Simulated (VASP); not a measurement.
# ZnAg (Pm-3m) in VASP: single point with PBEsol

Aim: the single point of ZnAg with PBEsol.

Program: VASP 6.6.1. These are calculated values, not measurements. Logs are shortened: lines on timing, memory, paths and dates and some standing lists are left out, and cuts for length are marked.

**1. The cell of the first run**

The structure is cubic, space group Pm-3m (No. 221). The conventional cell has a = 3.156 Å, b = 3.156 Å, c = 3.156 Å, α = 90.00°, β = 90.00°, γ = 90.00°. Zn (site symmetry m-3m) has 8 Ag at 2.73 Å and 6 Zn at 3.16 Å within 3.6 Å. Ag (site symmetry m-3m) has 8 Zn at 2.73 Å and 6 Ag at 3.16 Å within 3.6 Å.

**2. Single point, PBEsol**

INCAR reads:

```
SYSTEM = ZnAg
PREC = Accurate
ENCUT = 500
EDIFF = 1E-6
ISMEAR = 1
SIGMA = 0.1
LREAL = .FALSE.
LASPH = .TRUE.
NELM = 120
ALGO = Normal
ISIF = 2
LWAVE = .FALSE.
LCHARG = .FALSE.
GGA = PS
NBANDS = 31
GGA_COMPAT = .FALSE.
```

KPOINTS reads:

```
regular mesh
0
G
  3 6 6
  0 0 0
```

POSCAR reads:

```
ZnAg
1.0
    6.3120000000      0.0000000000      0.0000000000
    0.0000000000      3.1560000000      0.0000000000
    0.0000000000      0.0000000000      3.1560000000
Zn Ag
2 2
Direct
    0.2500000000      0.5000000000      0.5000000000
    0.7500000000      0.5000000000      0.5000000000
    0.0000000000      0.0000000000      0.0000000000
    0.5000000000      0.0000000000      0.0000000000
```

Potentials or basis: VASP PAW PBE potentials, release 64 (Zn, Ag).

Run with:

```console
$ cat potpaw_PBE.64/Zn/POTCAR potpaw_PBE.64/Ag/POTCAR > POTCAR
$ mpirun -np 1 vasp_std > vasp.out
```

OUTCAR:

```text
SYSTEM = ZnAg
   PREC = Accurate
   ENCUT = 500
   EDIFF = 1E-6
   ISMEAR = 1
   LREAL = .FALSE.
   LASPH = .TRUE.
   NELM = 120
   ISIF = 2
   GGA = PS

 ion  position               nearest neighbor table
   1  0.250  0.500  0.500-   3 2.73   4 2.73   3 2.73   4 2.73   3 2.73   4 2.73   3 2.73   4 2.73

   2  0.750  0.500  0.500-   3 2.73   4 2.73   3 2.73   4 2.73   3 2.73   4 2.73   3 2.73   4 2.73

   3  0.000  0.000  0.000-   1 2.73   2 2.73   1 2.73   2 2.73   1 2.73   2 2.73   1 2.73   2 2.73
                             4 3.16   4 3.16
   4  0.500  0.000  0.000-   1 2.73   2 2.73   1 2.73   2 2.73   1 2.73   2 2.73   1 2.73   2 2.73
                             3 3.16   3 3.16

  LATTYP: Found a simple tetragonal cell.
 ALAT       =     3.1560000000
 C/A-ratio  =     2.0000000000

  Lattice vectors:

 A1 = (   0.0000000000,   3.1560000000,   0.0000000000)
 A2 = (   0.0000000000,   0.0000000000,   3.1560000000)
 A3 = (   6.3120000000,   0.0000000000,   0.0000000000)

Analysis of symmetry for initial positions (statically):
=====================================================================
 Subroutine PRICEL returns following result:

  LATTYP: Found a simple cubic cell.
 ALAT       =     3.1560000000

  Lattice vectors:

 A1 = (   3.1560000000,   0.0000000000,   0.0000000000)
 A2 = (   0.0000000000,   3.1560000000,   0.0000000000)
 A3 = (   0.0000000000,   0.0000000000,   3.1560000000)

   2 primitive cells build up your supercell.

 Routine SETGRP: Setting up the symmetry group for a
 simple tetragonal supercell.

 Subroutine GETGRP returns: Found 16 space group operations
 (whereof 16 operations were pure point group operations)
 out of a pool of 16 trial point group operations.

The static configuration has the point symmetry D_4h.

Analysis of symmetry for dynamics (positions and initial velocities):
=====================================================================
 Subroutine PRICEL returns following result:

  LATTYP: Found a simple cubic cell.
 ALAT       =     3.1560000000

  Lattice vectors:

 A1 = (   3.1560000000,   0.0000000000,   0.0000000000)
 A2 = (   0.0000000000,   3.1560000000,   0.0000000000)
 A3 = (   0.0000000000,   0.0000000000,   3.1560000000)

   2 primitive cells build up your supercell.

 Routine SETGRP: Setting up the symmetry group for a
 simple tetragonal supercell.

 Subroutine GETGRP returns: Found 16 space group operations
 (whereof 16 operations were pure point group operations)
 out of a pool of 16 trial point group operations.

The dynamic configuration has the point symmetry D_4h.

 Subroutine INISYM returns: Found 16 space group operations
 (whereof 16 operations are pure point group operations),
 and found     2 'primitive' translations

----------------------------------------------------------------------------------------

                                     Primitive cell

  volume of cell :      31.4348

  direct lattice vectors                    reciprocal lattice vectors
     3.156000000  0.000000000  0.000000000     0.316856781  0.000000000  0.000000000
     0.000000000  3.156000000  0.000000000     0.000000000  0.316856781  0.000000000
     0.000000000  0.000000000  3.156000000     0.000000000  0.000000000  0.316856781

  length of vectors
     3.156000000  3.156000000  3.156000000     0.316856781  0.316856781  0.316856781

  position of ions in fractional coordinates (direct lattice)
     0.500000000  0.500000000  0.500000000
     0.000000000  0.000000000  0.000000000

  ion indices of the primitive-cell ions
   primitive index   ion index
                 1           1
                 2           3

----------------------------------------------------------------------------------------

 KPOINTS: regular mesh

Automatic generation of k-mesh.
 Grid dimensions read from file:
 generate k-points for:    3    6    6

 Generating k-lattice:

  Cartesian coordinates                     Fractional coordinates (reciprocal lattice)
     0.052809463  0.000000000  0.000000000     0.333333333  0.000000000  0.000000000
     0.000000000  0.052809463  0.000000000     0.000000000  0.166666667  0.000000000
     0.000000000  0.000000000  0.052809463     0.000000000  0.000000000  0.166666667

  Length of vectors
     0.052809463  0.052809463  0.052809463

  Shift w.r.t. Gamma in fractional coordinates (k-lattice)
     0.000000000  0.000000000  0.000000000

 Subroutine IBZKPT returns following result:
 ===========================================

 Found     20 irreducible k-points:

 Following reciprocal coordinates:
            Coordinates               Weight
  0.000000  0.000000  0.000000      1.000000
  0.333333  0.000000  0.000000      2.000000
  0.000000  0.166667  0.000000      4.000000
  0.333333  0.166667  0.000000      8.000000
  0.000000  0.333333  0.000000      4.000000
  0.333333  0.333333  0.000000      8.000000
[... 12 lines left out ...]
  0.000000  0.500000  0.500000      1.000000
  0.333333  0.500000  0.500000      2.000000
   k-points           NKPTS =     20   k-points in BZ     NKDIM =     20   number of bands    NBANDS=     31
   number of dos      NEDOS =    301   number of ions     NIONS =      4
   total plane-waves  NPLWV =  27648
   dimension x,y,z NGX =    48 NGY =   24 NGZ =   24
   dimension x,y,z NGXF=    96 NGYF=   48 NGZF=   48
   ions per type =               2   2
   NGX,Y,Z   is equivalent  to a cutoff of  12.64, 12.64, 12.64 a.u.
   NGXF,Y,Z  is equivalent  to a cutoff of  25.28, 25.28, 25.28 a.u.
 SYSTEM =  ZnAg
   PREC   = accura    normal or accurate (medium, high low for compatibility)
   ISTART =      0    job   : 0-new  1-cont  2-samecut
   ICHARG =      2    charge: 1-file 2-atom 10-const
   ISPIN  =      1    spin polarized calculation?
   LNONCOLLINEAR =      F non collinear calculations
   LSORBIT =      F    spin-orbit coupling
   LASPH  =      T    aspherical Exc in radial PAW
   ENCUT  =  500.0 eV  36.75 Ry    6.06 a.u.  11.51  5.75  5.75*2*pi/ulx,y,z
   NELM   =    120;   NELMIN=  2; NELMDL= -5     # of ELM steps
   EDIFF  = 0.1E-05   stopping-criterion for ELM
   LREAL  =      F    real-space projection
   EDIFFG = 0.1E-04   stopping-criterion for IOM
   NSW    =      0    number of steps for IOM
   IBRION =     -1    ionic relax: 0-MD 1-quasi-New 2-CG
   NFREE  =      0    steps in history (QN), initial steepest desc. (CG)
   ISIF   =      2    stress and relaxation
   ISYM   =      2    0-nonsym 1-usesym 2-fastsym
   POTIM  = 0.5000    time-step for ionic-motion
   TEBEG  =    0.0;   TEEND  =   0.0 temperature during run
   PSTRESS=    0.0 pullay stress
   NELECT =      46.0000    total number of electrons
   NUPDOWN=      -1.0000    fix difference up-down
   EMIN   =  10.00;   EMAX   =-10.00  energy-range for DOS
   EFERMI =   0.00;   METHOD = LEGACY
   ISMEAR =     1;   SIGMA  =   0.10  broadening in eV -4-tet -1-fermi 0-gaus
   EFERMI_NEDOS =   21; number of points for ismear=-14 and -15
   IALGO  =     38    algorithm
   IMIX   =      4    mixing-type and parameters
     AMIX     =   0.40;   BMIX     =  1.00
     AMIX_MAG =   1.60;   BMIX_MAG =  1.00
  volume/ion in A,a.u.               =      15.72       106.07
  Fermi-wavevector in a.u.,A,eV,Ry     =   1.475187  2.787699 29.608687  2.176177
  Thomas-Fermi vector in A             =   2.589867
   LORBIT       =      0    0 simple, 1 ext, 2 COOP (PROOUT), +10 PAW based schemes
   GGA     = PS    functional components
   LHFCALC =     F    Hartree Fock is set to
   AEXX    =    0.0000 exact exchange contribution
   IVDW    =     0    specifies the selected vdW correction
   LEPSILON=     F    determine dielectric tensor
   LRPA    =     F    only Hartree local field effects (RPA)
 non-spin polarized calculation
 Methfessel and Paxton  Order N= 1 SIGMA  =   0.10
  energy-cutoff  :      500.00
  volume of cell :       62.87
 maximum number of plane-waves:      1624
 NGX is ok and might be reduce to    48
   NGX = 23   NGY = 11   NGZ = 11

 number of electron      46.0000036 magnetization

 Free energy of the ion-electron system (eV)
  ---------------------------------------------------
  ext. energy  EPLUGINS =         0.00000000
  ---------------------------------------------------
  free energy    TOTEN  =        -9.86905544 eV

  energy without entropy =       -9.86998545  energy(sigma->0) =       -9.86936544

 E-fermi :   6.1989     XC(G=0): -12.2410

 val. band max:        6.1288617399   @ k =   0.3333   0.5000   0.3333
 cond. band min:       6.2384140838   @ k =   0.0000   0.3333   0.3333
 fundamental gap:      0.1095523439
 Fermi energy:         6.1988640611

 k-point     1 :       0.0000    0.0000    0.0000
  band No.  band energies     occupation
      1      -3.3052      2.00000
      2      -1.6932      2.00000
      3      -1.6932      2.00000
      4      -1.3757      2.00000
      5      -1.3194      2.00000
      6      -1.1114      2.00000
[... 23 lines left out ...]
     30      17.1011      0.00000
     31      17.2566      0.00000

 k-point     2 :       0.3333    0.0000    0.0000
  band No.  band energies     occupation
      1      -2.8539      2.00000
      2      -1.7232      2.00000
      3      -1.6098      2.00000
      4      -1.5754      2.00000
      5      -1.4245      2.00000
      6      -1.2255      2.00000
[... 23 lines left out ...]
     30      17.1485      0.00000
     31      17.2254      0.00000

 k-point     3 :       0.0000    0.1667    0.0000
  band No.  band energies     occupation
      1      -2.8539      2.00000
      2      -1.6098      2.00000
      3      -1.5754      2.00000
      4      -1.4368      2.00000
      5      -1.3550      2.00000
      6      -1.1970      2.00000
[... 23 lines left out ...]
     30      16.8660      0.00000
     31      17.2254      0.00000

 k-point     4 :       0.3333    0.1667    0.0000
  band No.  band energies     occupation
      1      -2.4458      2.00000
      2      -1.6424      2.00000
      3      -1.5373      2.00000
      4      -1.4738      2.00000
      5      -1.4072      2.00000
      6      -1.2564      2.00000
[... 499 lines left out ...]
     30      12.2209      0.00000
     31      13.9710      0.00000

 k-point    19 :       0.0000    0.5000    0.5000
  band No.  band energies     occupation
      1      -1.7463      2.00000
      2      -1.7428      2.00000
      3      -1.3844      2.00000
      4      -1.3844      2.00000
      5      -1.3645      2.00000
      6      -1.3645      2.00000
[... 23 lines left out ...]
     30      10.8952      0.00000
     31      10.8952      0.00000

 k-point    20 :       0.3333    0.5000    0.5000
  band No.  band energies     occupation
      1      -1.6337      2.00000
      2      -1.5370      2.00000
      3      -1.4451      2.00000
      4      -1.3877      2.00000
      5      -1.3877      2.00000
      6      -1.3800      2.00000
[... 23 lines left out ...]
     30      13.7386      0.00000
     31      13.7386      0.00000

------------------------ aborting loop because EDIFF is reached ----------------------------------------

  FORCE on cell =-STRESS in cart. coord.  units (eV):
  Direction    XX          YY          ZZ          XY          YZ          ZX
  --------------------------------------------------------------------------------------
  -------------------------------------------------------------------------------------
  Total       -1.2387233     -1.2387791     -1.2387791      0.0000000      0.0000000      0.0000000
  in kB      -31.5677716    -31.5691930    -31.5691930      0.0000000      0.0000000      0.0000000
  external PRESSURE =     -31.5687192 kB  Pullay stress =       0.0000000 kB

 VOLUME and BASIS-vectors are now :
 -----------------------------------------------------------------------------
  energy-cutoff  :      500.00
  volume of cell :       62.87
      direct lattice vectors                 reciprocal lattice vectors
     6.312000000  0.000000000  0.000000000     0.158428390  0.000000000  0.000000000
     0.000000000  3.156000000  0.000000000     0.000000000  0.316856781  0.000000000
     0.000000000  0.000000000  3.156000000     0.000000000  0.000000000  0.316856781

 POSITION                                       TOTAL-FORCE (eV/Angst)
 -----------------------------------------------------------------------------------
      1.57800      1.57800      1.57800         0.000000      0.000000      0.000000
      4.73400      1.57800      1.57800        -0.000000      0.000000      0.000000
      0.00000      0.00000      0.00000         0.000000      0.000000      0.000000
      3.15600      0.00000      0.00000         0.000000     -0.000000     -0.000000
 -----------------------------------------------------------------------------------
    total drift:                                0.000000      0.000000      0.000000

  FREE ENERGIE OF THE ION-ELECTRON SYSTEM (eV)
  ---------------------------------------------------
  free  energy   TOTEN  =        -9.8690554360 eV

  energy  without entropy=       -9.8699854474  energy(sigma->0) =       -9.86936544
```

Wall time 27 s (1 thread of AMD EPYC 7R13, shared host); peak memory 0.15 GiB.

What came out:

```
Free energy            : -9.8691 eV
Pressure               : -3.2 GPa
Band gap on the k mesh : zero (bands 23 and 24 overlap by 3.70 eV)
```

Caveat: the cell stands under tension; the PAW data sets were made with another functional, which shifts forces and pressure a little.

The gap in the log of VASP goes by the Fermi energy; the results here count the filled bands.